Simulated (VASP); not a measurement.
# TaRu (P4/mmm) in VASP: a series of runs, part 2 of 2

VASP 6.6.1. Earlier steps stand in the parts before.

### 6 Single point, PBEsol (strain -0.040 along x and y, -0.040 along z)

File INCAR:

```
ALGO = Fast
EDIFF = 1E-6
ENCUT = 520
GGA = PS
ISIF = 2
ISMEAR = 0
LASPH = True
LCHARG = True
LELF = True
LREAL = False
LVHAR = True
LWAVE = False
NBANDS = 20
NELM = 80
PREC = Accurate
SIGMA = 0.15
```

File KPOINTS:

```
k-points
0
Gamma
  16 16 14
```

File POSCAR:

```
TaRu
1.0
    2.9308800000      0.0000000000      0.0000000000
    0.0000000000      2.9308800000      0.0000000000
    0.0000000000      0.0000000000      3.2534400000
Ta Ru
1 1
Direct
    0.5000000000      0.5000000000      0.5000000000
    0.0000000000      0.0000000000      0.0000000000
```

Potentials or basis: VASP PAW PBE potentials, release 64 (Ta_pv, Ru_pv).

The run is started by

```sh
$ cat potpaw_PBE.64/Ta_pv/POTCAR potpaw_PBE.64/Ru_pv/POTCAR > POTCAR
$ mpirun -np 1 vasp_std > vasp.out
```

OUTCAR:

```text
EDIFF = 1E-6
   ENCUT = 520
   GGA = PS
   ISIF = 2
   ISMEAR = 0
   LASPH = True
   LREAL = False
   NELM = 80
   PREC = Accurate

 ion  position               nearest neighbor table
   1  0.500  0.500  0.500-   2 2.63   2 2.63   2 2.63   2 2.63   2 2.63   2 2.63   2 2.63   2 2.63

   2  0.000  0.000  0.000-   1 2.63   1 2.63   1 2.63   1 2.63   1 2.63   1 2.63   1 2.63   1 2.63

  LATTYP: Found a simple tetragonal cell.
 ALAT       =     2.9308800000
 C/A-ratio  =     1.1100556829

  Lattice vectors:

 A1 = (   2.9308800000,   0.0000000000,   0.0000000000)
 A2 = (   0.0000000000,   2.9308800000,   0.0000000000)
 A3 = (   0.0000000000,   0.0000000000,   3.2534400000)

Analysis of symmetry for initial positions (statically):
=====================================================================
 Subroutine PRICEL returns:
 Original cell was already a primitive cell.

 Routine SETGRP: Setting up the symmetry group for a
 simple tetragonal supercell.

 Subroutine GETGRP returns: Found 16 space group operations
 (whereof 16 operations were pure point group operations)
 out of a pool of 16 trial point group operations.

The static configuration has the point symmetry D_4h.

Analysis of symmetry for dynamics (positions and initial velocities):
=====================================================================
 Subroutine PRICEL returns:
 Original cell was already a primitive cell.

 Routine SETGRP: Setting up the symmetry group for a
 simple tetragonal supercell.

 Subroutine GETGRP returns: Found 16 space group operations
 (whereof 16 operations were pure point group operations)
 out of a pool of 16 trial point group operations.

The dynamic configuration has the point symmetry D_4h.

 Subroutine INISYM returns: Found 16 space group operations
 (whereof 16 operations are pure point group operations),
[... 105 lines left out ...]
   TEBEG  =    0.0;   TEEND  =   0.0 temperature during run
   PSTRESS=    0.0 pullay stress
   NELECT =      25.0000    total number of electrons
   NUPDOWN=      -1.0000    fix difference up-down
   EMIN   =  10.00;   EMAX   =-10.00  energy-range for DOS
   EFERMI =   0.00;   METHOD = LEGACY
   ISMEAR =     0;   SIGMA  =   0.15  broadening in eV -4-tet -1-fermi 0-gaus
   EFERMI_NEDOS =   21; number of points for ismear=-14 and -15
   IALGO  =     68    algorithm
   IMIX   =      4    mixing-type and parameters
     AMIX     =   0.40;   BMIX     =  1.00
     AMIX_MAG =   1.60;   BMIX_MAG =  1.00
  volume/ion in A,a.u.               =      13.97        94.30
  Fermi-wavevector in a.u.,A,eV,Ry     =   1.577400  2.980854 33.853897  2.488191
  Thomas-Fermi vector in A             =   2.678088
   LORBIT       =      0    0 simple, 1 ext, 2 COOP (PROOUT), +10 PAW based schemes
   GGA     = PS    functional components
   LHFCALC =     F    Hartree Fock is set to
   AEXX    =    0.0000 exact exchange contribution
   IVDW    =     0    specifies the selected vdW correction
   LEPSILON=     F    determine dielectric tensor
   LRPA    =     F    only Hartree local field effects (RPA)
 non-spin polarized calculation
 RMM-DIIS sequential band-by-band and
 Gauss-broadening in eV      SIGMA  =   0.15
  energy-cutoff  :      520.00
  volume of cell :       27.95
 maximum number of plane-waves:       770
 NGX is ok and might be reduce to    24
   NGX = 11   NGY = 11   NGZ = 13

 number of electron      25.0000011 magnetization

 Free energy of the ion-electron system (eV)
  ---------------------------------------------------
  ext. energy  EPLUGINS =         0.00000000
  ---------------------------------------------------
  free energy    TOTEN  =       -22.99897426 eV

  energy without entropy =      -22.97980095  energy(sigma->0) =      -22.98938761

 E-fermi :  10.8744     XC(G=0): -14.1025

 val. band max:       10.8694933045   @ k =   0.5000   0.1875   0.0714
 cond. band min:      10.8753357679   @ k =   0.5000   0.0000   0.2857
 fundamental gap:      0.0058424635
 Fermi energy:        10.8743697968

 k-point     1 :       0.0000    0.0000    0.0000
  band No.  band energies     occupation
      1     -32.2963      2.00000
      2     -32.1862      2.00000
      3     -32.1862      2.00000
      4     -23.7120      2.00000
      5     -23.5225      2.00000
      6     -23.5225      2.00000
[... 541 lines left out ...]
     19      21.2395      0.00000
     20      25.5851      0.00000

 [... further k-points ...]
[... 5 lines left out ...]
  --------------------------------------------------------------------------------------
  -------------------------------------------------------------------------------------
  Total        6.1683464      6.1683464      6.2285778      0.0000000      0.0000000      0.0000000
  in kB      353.6229626    353.6229626    357.0759496      0.0000000      0.0000000      0.0000000
  external PRESSURE =     354.7739583 kB  Pullay stress =       0.0000000 kB

 VOLUME and BASIS-vectors are now :
 -----------------------------------------------------------------------------
  energy-cutoff  :      520.00
  volume of cell :       27.95
      direct lattice vectors                 reciprocal lattice vectors
     2.930880000  0.000000000  0.000000000     0.341194454  0.000000000  0.000000000
     0.000000000  2.930880000  0.000000000     0.000000000  0.341194454  0.000000000
     0.000000000  0.000000000  3.253440000     0.000000000  0.000000000  0.307366972

 POSITION                                       TOTAL-FORCE (eV/Angst)
 -----------------------------------------------------------------------------------
      1.46544      1.46544      1.62672         0.000000      0.000000      0.000000
      0.00000      0.00000      0.00000         0.000000      0.000000      0.000000
 -----------------------------------------------------------------------------------
    total drift:                                0.000000      0.000000     -0.000000

  FREE ENERGIE OF THE ION-ELECTRON SYSTEM (eV)
  ---------------------------------------------------
  free  energy   TOTEN  =       -22.9989742630 eV

  energy  without entropy=      -22.9798009545  energy(sigma->0) =      -22.98938761
```

stdout:

```text
POSCAR found type information on POSCAR TaRu
 POSCAR found :  2 types and       2 ions
 scaLAPACK will be used
 -----------------------------------------------------------------------------
|                                                                             |
|                                                                             |
|     You enforced a specific xc type in the INCAR file but a different       |
|     I HOPE YOU KNOW WHAT YOU ARE DOING!                                     |
|                                                                             |
 -----------------------------------------------------------------------------

 LDA part: xc-table for (Slater+PW92), standard interpolation
 POSCAR, INCAR and KPOINTS ok, starting setup
 FFT: planning ... GRIDC
 FFT: planning ... GRID_SOFT
 FFT: planning ... GRID
 WAVECAR not read
 entering main loop
```

Run time: 3.3 min. Hardware: 1 thread of Intel Xeon 8259CL, shared host; peak memory 0.3 GiB.

What came out:

* Free energy: -22.9990 eV
* Pressure: 35.5 GPa
* Band gap on the k mesh: zero (an odd number of electrons rules out a gap without spin polarisation)

Caveat: the cell differs from its parent crystal (strain -0.040 along x and y, -0.040 along z); the cell stands under pressure; the PAW data sets were made with another functional, which shifts forces and pressure a little; spin-orbit coupling is left out, which moves the levels of the heavy elements.

### 7 The runs side by side

| cell | further INCAR settings | gap on the mesh (eV) | pressure (GPa) |
| --- | --- | --- | --- |
| a = 2.809, b = 2.809, c = 3.118 Å, 2 atoms | ALGO = Fast; EDIFF = 1e-06; NBANDS = 20 | none | 103.5 |
| a = 2.809, b = 2.809, c = 3.253 Å, 2 atoms | ALGO = Fast; EDIFF = 1e-06; NBANDS = 20 | none | 77.3 |
| a = 2.809, b = 2.809, c = 3.389 Å, 2 atoms | ALGO = Fast; EDIFF = 1e-06; NBANDS = 20 | none | 55.4 |
| a = 2.809, b = 2.809, c = 3.525 Å, 2 atoms | ALGO = Fast; EDIFF = 1e-07; NBANDS = 20 | none | 37.5 |
| a = 2.931, b = 2.931, c = 3.253 Å, 2 atoms | ALGO = Fast; EDIFF = 1e-06; NBANDS = 20 | none | 35.5 |

Alike in all rows: task single point; level PBEsol; potentials or basis VASP PAW PBE potentials, release 64 (Ta_pv, Ru_pv); no spin polarisation; k mesh 16 × 16 × 14; cutoff (eV) 520; smearing gaussian 0.15 eV.

Caveats: the PAW data sets were made with another functional, which shifts forces and pressure a little; spin-orbit coupling is left out, which moves the levels of the heavy elements; the cell stands under pressure (at least some runs); the stress differs along the axes, from 72 to 80 GPa (at least some runs); the stress differs along the axes, from 46 to 60 GPa (at least some runs); the stress differs along the axes, from 26 to 43 GPa (at least some runs).

Total energies depend on the potentials used, so only differences within one code and one set of settings carry meaning.
